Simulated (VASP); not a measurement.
# Band gap of LaCuSeO: cutoff, mesh and cell, part 2 of 2

How far does the LDA gap of LaCuSeO depend on cutoff, mesh and cell? The starting structure is a measured crystal structure from the Crystallography Open Database. The atoms were first relaxed with LDA in that cell, in a run that isn't shown, and the relaxed structure is the one below.

VASP 6.6.1.

Results so far: reference 1.419 eV; cell and atoms relaxed by LDA 1.370 eV.

## (4) Bands with no band path

Level of this step: LDA; plane waves and PAW (La, Se, Cu, O) (VASP).

Against step 2 the input has no band path (also changed: NBANDS).

INCAR reads:

```
SYSTEM = LaCuSeO
PREC = Accurate
ENCUT = 460
EDIFF = 1E-06
NELM = 100
ISMEAR = 0
SIGMA = 0.03
LREAL = .FALSE.
ALGO = Normal
GGA = CA
NBANDS = 42
LASPH = .TRUE.
LORBIT = 11
LWAVE = .FALSE.
LCHARG = .FALSE.
KPAR = 8
```

POSCAR reads:

```
LaCuSeO
1.0
    4.0671200000      0.0000000000      0.0000000000
    0.0000000000      4.0671200000      0.0000000000
    0.0000000000      0.0000000000      8.7975000000
La Se Cu O
2 2 2 2
Direct
    0.0000000000      0.5000000000      0.8615238385
    0.5000000000      0.0000000000      0.1384761615
    0.0000000000      0.5000000000      0.3353802101
    0.5000000000      0.0000000000      0.6646197899
    0.0000000000      0.0000000000      0.5000000000
    0.5000000000      0.5000000000      0.5000000000
    0.0000000000      0.0000000000      0.0000000000
    0.5000000000      0.5000000000      0.0000000000
```

KPOINTS reads:

```
Automatic mesh
0
Gamma
6 6 4
0 0 0
```

Potentials, in the order of the species: La, Se, Cu and O (LDA family, release 64).

Launch:

```console
mpirun -np 8 vasp_std
```

Log:

```text
[... set-up lines as in an earlier step ...]
 entering main loop
       N       E                     dE             d eps       ncg     rms          rms(c)
DAV:   1     0.698081125074E+03    0.69808E+03   -0.24362E+04  2528   0.222E+03
DAV:   2     0.136230547373E+03   -0.56185E+03   -0.53636E+03  2984   0.424E+02
DAV:   3    -0.343536974836E+02   -0.17058E+03   -0.16521E+03  4078   0.231E+02
DAV:   4    -0.619125588507E+02   -0.27559E+02   -0.26720E+02  4342   0.102E+02
[...]
DAV:  40    -0.567781447705E+02   -0.16959E-06   -0.15308E-05  4206   0.383E-02    0.158E-02
DAV:  41    -0.567781406599E+02    0.41106E-05   -0.57256E-06  3168   0.247E-02    0.108E-02
DAV:  42    -0.567781398949E+02    0.76500E-06   -0.93772E-06  3984   0.194E-02
   1 F= -.56778140E+02 E0= -.56778140E+02  d E =-.789387E-15
```

Wall time 36 s (8 MPI ranks of Intel Xeon 6975P-C (Granite Rapids), shared host); peak memory 2.6 GiB; 4.7 min of CPU time.

Parts of OUTCAR (step 4):

```text
  Total       -5.7640529     -5.7640529     -4.8833945      0.0000000      0.0000000      0.0000000
  in kB      -63.4607637    -63.4607637    -53.7649377      0.0000000      0.0000000      0.0000000
  external PRESSURE =     -60.2288217 kB  Pullay stress =       0.0000000 kB

 POSITION                                       TOTAL-FORCE (eV/Angst)
 -----------------------------------------------------------------------------------
      0.00000      2.03356      7.57926         0.000000     -0.000000      0.009451
      2.03356      0.00000      1.21824         0.000000     -0.000000     -0.009451
      0.00000      2.03356      2.95051         0.000000      0.000000     -0.002853
      2.03356      0.00000      5.84699         0.000000      0.000000      0.002853
      0.00000      0.00000      4.39875         0.000000     -0.000000      0.000000
      2.03356      2.03356      4.39875        -0.000000     -0.000000      0.000000
      0.00000      0.00000      0.00000         0.000000      0.000000      0.000000
      2.03356      2.03356      0.00000         0.000000     -0.000000      0.000000
 -----------------------------------------------------------------------------------
    total drift:                                0.000000      0.000000      0.000000

  FREE ENERGIE OF THE ION-ELECTRON SYSTEM (eV)
  ---------------------------------------------------
  free  energy   TOTEN  =       -56.7781398949 eV

  energy  without entropy=      -56.7781398949  energy(sigma->0) =      -56.77813989

[... 1 part as in an earlier step ...]

[... 2 further parts left out ...]
[key lines of the parts left out:]
E-fermi :   7.0444
```

With no band path the gap is 1.420 eV, +0.000 eV from the reference, read on the mesh alone.

## (5) Bands with a cutoff of 640 eV

Against step 2 the input has ENCUT = 640.

INCAR, as its differences from that of step 4:

```diff
@@ -2,3 +2,3 @@
 PREC = Accurate
-ENCUT = 460
+ENCUT = 640
 EDIFF = 1E-06
@@ -10,3 +10,3 @@
 GGA = CA
-NBANDS = 42
+NBANDS = 54
 LASPH = .TRUE.
```

POSCAR is that of step 4.

KPOINTS is that of step 4.

KPOINTS_OPT reads:

```
Line mode
8
Line-mode
Reciprocal
  0.00000000   0.00000000   0.00000000 GAMMA
  0.00000000   0.50000000   0.00000000 X

  0.00000000   0.50000000   0.00000000 X
  0.50000000   0.50000000   0.00000000 M

  0.50000000   0.50000000   0.00000000 M
  0.00000000   0.00000000   0.00000000 GAMMA

  0.00000000   0.00000000   0.00000000 GAMMA
  0.00000000   0.00000000   0.50000000 Z

  0.00000000   0.00000000   0.50000000 Z
  0.00000000   0.50000000   0.50000000 R

  0.00000000   0.50000000   0.50000000 R
  0.50000000   0.50000000   0.50000000 A

  0.50000000   0.50000000   0.50000000 A
  0.00000000   0.00000000   0.50000000 Z

  0.00000000   0.50000000   0.00000000 X
  0.00000000   0.50000000   0.50000000 R

  0.50000000   0.50000000   0.00000000 M
  0.50000000   0.50000000   0.50000000 A
```

Launch:

```console
mpirun -np 8 vasp_std
```

Log:

```text
[... set-up lines as in an earlier step ...]
 entering main loop
       N       E                     dE             d eps       ncg     rms          rms(c)
DAV:   1     0.780827695818E+03    0.78083E+03   -0.27895E+04  3416   0.220E+03
DAV:   2     0.163427358088E+03   -0.61740E+03   -0.53603E+03  3480   0.421E+02
DAV:   3    -0.332910507468E+02   -0.19672E+03   -0.17450E+03  3894   0.226E+02
DAV:   4    -0.640543055375E+02   -0.30763E+02   -0.28602E+02  5056   0.892E+01
[...]
DAV:  22    -0.567802901276E+02   -0.30857E-05   -0.24634E-05  5338   0.218E-02    0.127E-02
DAV:  23    -0.567802890468E+02    0.10809E-05   -0.85132E-07  2232   0.791E-03    0.987E-03
DAV:  24    -0.567802888322E+02    0.21459E-06   -0.54275E-07  2032   0.448E-03
   1 F= -.56780289E+02 E0= -.56780289E+02  d E =-.357206E-23
 Start KPOINTS_OPT (optional k-point list driver)
k-point batch [1-30\72]
       N       E                     dE             ncg
DAV:   1     0.216269039833E+05   -0.15967E+05     3432
DAV:   2     0.340859197095E+04   -0.18218E+05     3432
DAV:   3    -0.194383132567E+04   -0.53524E+04     3632
DAV:   4    -0.295398182466E+04   -0.10102E+04     5318
[...]
DAV:  10    -0.302052089872E+04   -0.84067E-04     5792
DAV:  11    -0.302052090108E+04   -0.23557E-05     3448
DAV:  12    -0.302052090140E+04   -0.32486E-06     2328
[...]
k-point batch [61-72\72]
       N       E                     dE             ncg
DAV:   1     0.425864968825E+05   -0.19919E+05     1348
DAV:   2     0.353112833479E+05   -0.72752E+04     1368
DAV:   3     0.331669010744E+05   -0.21444E+04     1480
DAV:   4     0.327616641738E+05   -0.40524E+03     2088
[...]
DAV:   9     0.327357841155E+05   -0.33964E-03     2304
DAV:  10     0.327357840912E+05   -0.24348E-04     2272
DAV:  11     0.327357840903E+05   -0.87111E-06     1448
```

It took 97 s on 8 MPI ranks; peak memory 5.1 GiB; 13 min of CPU time.

From OUTCAR (step 5):

```text
  Total       -5.6293276     -5.6293276     -4.7556780      0.0000000      0.0000000      0.0000000
  in kB      -61.9774723    -61.9774723    -52.3588111      0.0000000      0.0000000      0.0000000
  external PRESSURE =     -58.7712519 kB  Pullay stress =       0.0000000 kB

 POSITION                                       TOTAL-FORCE (eV/Angst)
 -----------------------------------------------------------------------------------
      0.00000      2.03356      7.57926        -0.000000     -0.000000      0.013933
      2.03356      0.00000      1.21824         0.000000      0.000000     -0.013933
      0.00000      2.03356      2.95051         0.000000      0.000000     -0.001522
      2.03356      0.00000      5.84699         0.000000     -0.000000      0.001522
      0.00000      0.00000      4.39875        -0.000000      0.000000     -0.000000
      2.03356      2.03356      4.39875         0.000000     -0.000000     -0.000000
      0.00000      0.00000      0.00000         0.000000      0.000000     -0.000000
      2.03356      2.03356      0.00000         0.000000     -0.000000     -0.000000
 -----------------------------------------------------------------------------------
    total drift:                                0.000000      0.000000      0.000000

  FREE ENERGIE OF THE ION-ELECTRON SYSTEM (eV)
  ---------------------------------------------------
  free  energy   TOTEN  =       -56.7802888322 eV

  energy  without entropy=      -56.7802888322  energy(sigma->0) =      -56.78028883

[... 1 part as in an earlier step ...]

[... 2 further parts left out ...]
[key lines of the parts left out:]
E-fermi :   7.0924
```

With a cutoff of 640 eV the gap is 1.420 eV, +0.000 eV from the reference.

## (6) Bands with an 8×8×4 mesh

Against step 2 the input has an 8×8×4 mesh.

INCAR, as its differences from that of step 5:

```diff
@@ -2,3 +2,3 @@
 PREC = Accurate
-ENCUT = 640
+ENCUT = 460
 EDIFF = 1E-06
```

POSCAR is that of step 5.

KPOINTS reads:

```
Automatic mesh
0
Gamma
8 8 4
0 0 0
```

KPOINTS_OPT is that of step 5.

Launch:

```console
mpirun -np 8 vasp_std
```

Log:

```text
[... set-up lines as in an earlier step ...]
 entering main loop
       N       E                     dE             d eps       ncg     rms          rms(c)
DAV:   1     0.699003495034E+03    0.69900E+03   -0.22646E+04  5016   0.171E+03
DAV:   2     0.122684144903E+03   -0.57632E+03   -0.50038E+03  5188   0.355E+02
DAV:   3    -0.420897616723E+02   -0.16477E+03   -0.14847E+03  6254   0.193E+02
DAV:   4    -0.647275201259E+02   -0.22638E+02   -0.21158E+02  7660   0.745E+01
[...]
DAV:  20    -0.567811523942E+02    0.23981E-05   -0.52337E-06  5456   0.127E-02    0.131E-02
DAV:  21    -0.567811497355E+02    0.26587E-05   -0.23779E-05  8520   0.280E-02    0.488E-03
DAV:  22    -0.567811498999E+02   -0.16442E-06   -0.42781E-06  5500   0.130E-02
   1 F= -.56781150E+02 E0= -.56781150E+02  d E =-.291801E-23
 Start KPOINTS_OPT (optional k-point list driver)
k-point batch [1-45\72]
       N       E                     dE             ncg
DAV:   1     0.289255725864E+05   -0.20462E+05     5032
DAV:   2     0.339756742083E+04   -0.25528E+05     5196
DAV:   3    -0.343476910782E+04   -0.68323E+04     5858
DAV:   4    -0.445939002978E+04   -0.10246E+04     7952
[...]
DAV:  10    -0.451994062417E+04   -0.56416E-04     7840
DAV:  11    -0.451994062661E+04   -0.24386E-05     5136
DAV:  12    -0.451994062706E+04   -0.45712E-06     3576
k-point batch [46-72\72]
       N       E                     dE             ncg
DAV:   1     0.338985564176E+05   -0.30326E+05     3014
DAV:   2     0.187711025231E+05   -0.15127E+05     3108
DAV:   3     0.147169991212E+05   -0.40541E+04     3626
DAV:   4     0.141235974058E+05   -0.59340E+03     4706
[...]
DAV:  10     0.140878662874E+05   -0.26566E-04     4824
DAV:  11     0.140878662863E+05   -0.11610E-05     2968
DAV:  12     0.140878662860E+05   -0.25392E-06     2216
```

Wall time 57 s (8 MPI ranks); peak memory 4.4 GiB.

From OUTCAR (step 6):

```text
  Total       -5.8227203     -5.8227203     -4.9315825      0.0000000      0.0000000      0.0000000
  in kB      -64.1066761    -64.1066761    -54.2954748      0.0000000      0.0000000      0.0000000
  external PRESSURE =     -60.8362757 kB  Pullay stress =       0.0000000 kB

 POSITION                                       TOTAL-FORCE (eV/Angst)
 -----------------------------------------------------------------------------------
      0.00000      2.03356      7.57926        -0.000000      0.000000      0.012345
      2.03356      0.00000      1.21824        -0.000000     -0.000000     -0.012345
      0.00000      2.03356      2.95051        -0.000000      0.000000      0.002858
      2.03356      0.00000      5.84699        -0.000000      0.000000     -0.002858
      0.00000      0.00000      4.39875        -0.000000      0.000000      0.000000
      2.03356      2.03356      4.39875        -0.000000      0.000000      0.000000
      0.00000      0.00000      0.00000        -0.000000     -0.000000      0.000000
      2.03356      2.03356      0.00000         0.000000      0.000000      0.000000
 -----------------------------------------------------------------------------------
    total drift:                                0.000000      0.000000      0.000000

  FREE ENERGIE OF THE ION-ELECTRON SYSTEM (eV)
  ---------------------------------------------------
  free  energy   TOTEN  =       -56.7811498999 eV

  energy  without entropy=      -56.7811498999  energy(sigma->0) =      -56.78114990

[... 1 part as in an earlier step ...]

[... 2 further parts left out ...]
[key lines of the parts left out:]
E-fermi :   7.0914
```

With an 8×8×4 mesh the gap is 1.420 eV, +0.000 eV from the reference.

## (7) All runs side by side

```csv
run,gap (eV),change (eV),core minutes
reference,1.419,-,6.8
cell and atoms relaxed by LDA,1.37,-0.049,5.6
no band path,1.42,0.0,4.8
a cutoff of 640 eV,1.42,0.0,12.9
an 8×8×4 mesh,1.42,0.0,7.6
```

Core minutes are wall time times ranks of the run shown, on a shared host.

## (8) Outcome

```
reference gap                          : 1.419 eV
gap with cell and atoms relaxed by LDA : 1.370 eV
gap with no band path                  : 1.420 eV
gap with a cutoff of 640 eV            : 1.420 eV
gap with an 8×8×4 mesh                 : 1.420 eV
```

What this shows: Among the runs that read a gap along the path, the one with cell and atoms relaxed by LDA moves it most, by -0.049 eV. On finer settings it changes by +0.000 eV with a cutoff of 640 eV and +0.000 eV with an 8×8×4 mesh, not denser along every axis. The functional's own error isn't tested here. Further runs on this material are not shown.

[Lines on the potential files, build, host, timing and source positions are cut from VASP's logs without a mark.]

[Logs are printed without paths, hosts, clocks, repeated set-up lines and the standing remarks that a program may print on its own settings, such as how far it seeks lower states.]

[Hosts, paths, dates, database ids (printed as entryN), source tags and the programs' standing remarks are cut or masked in the printed files.]
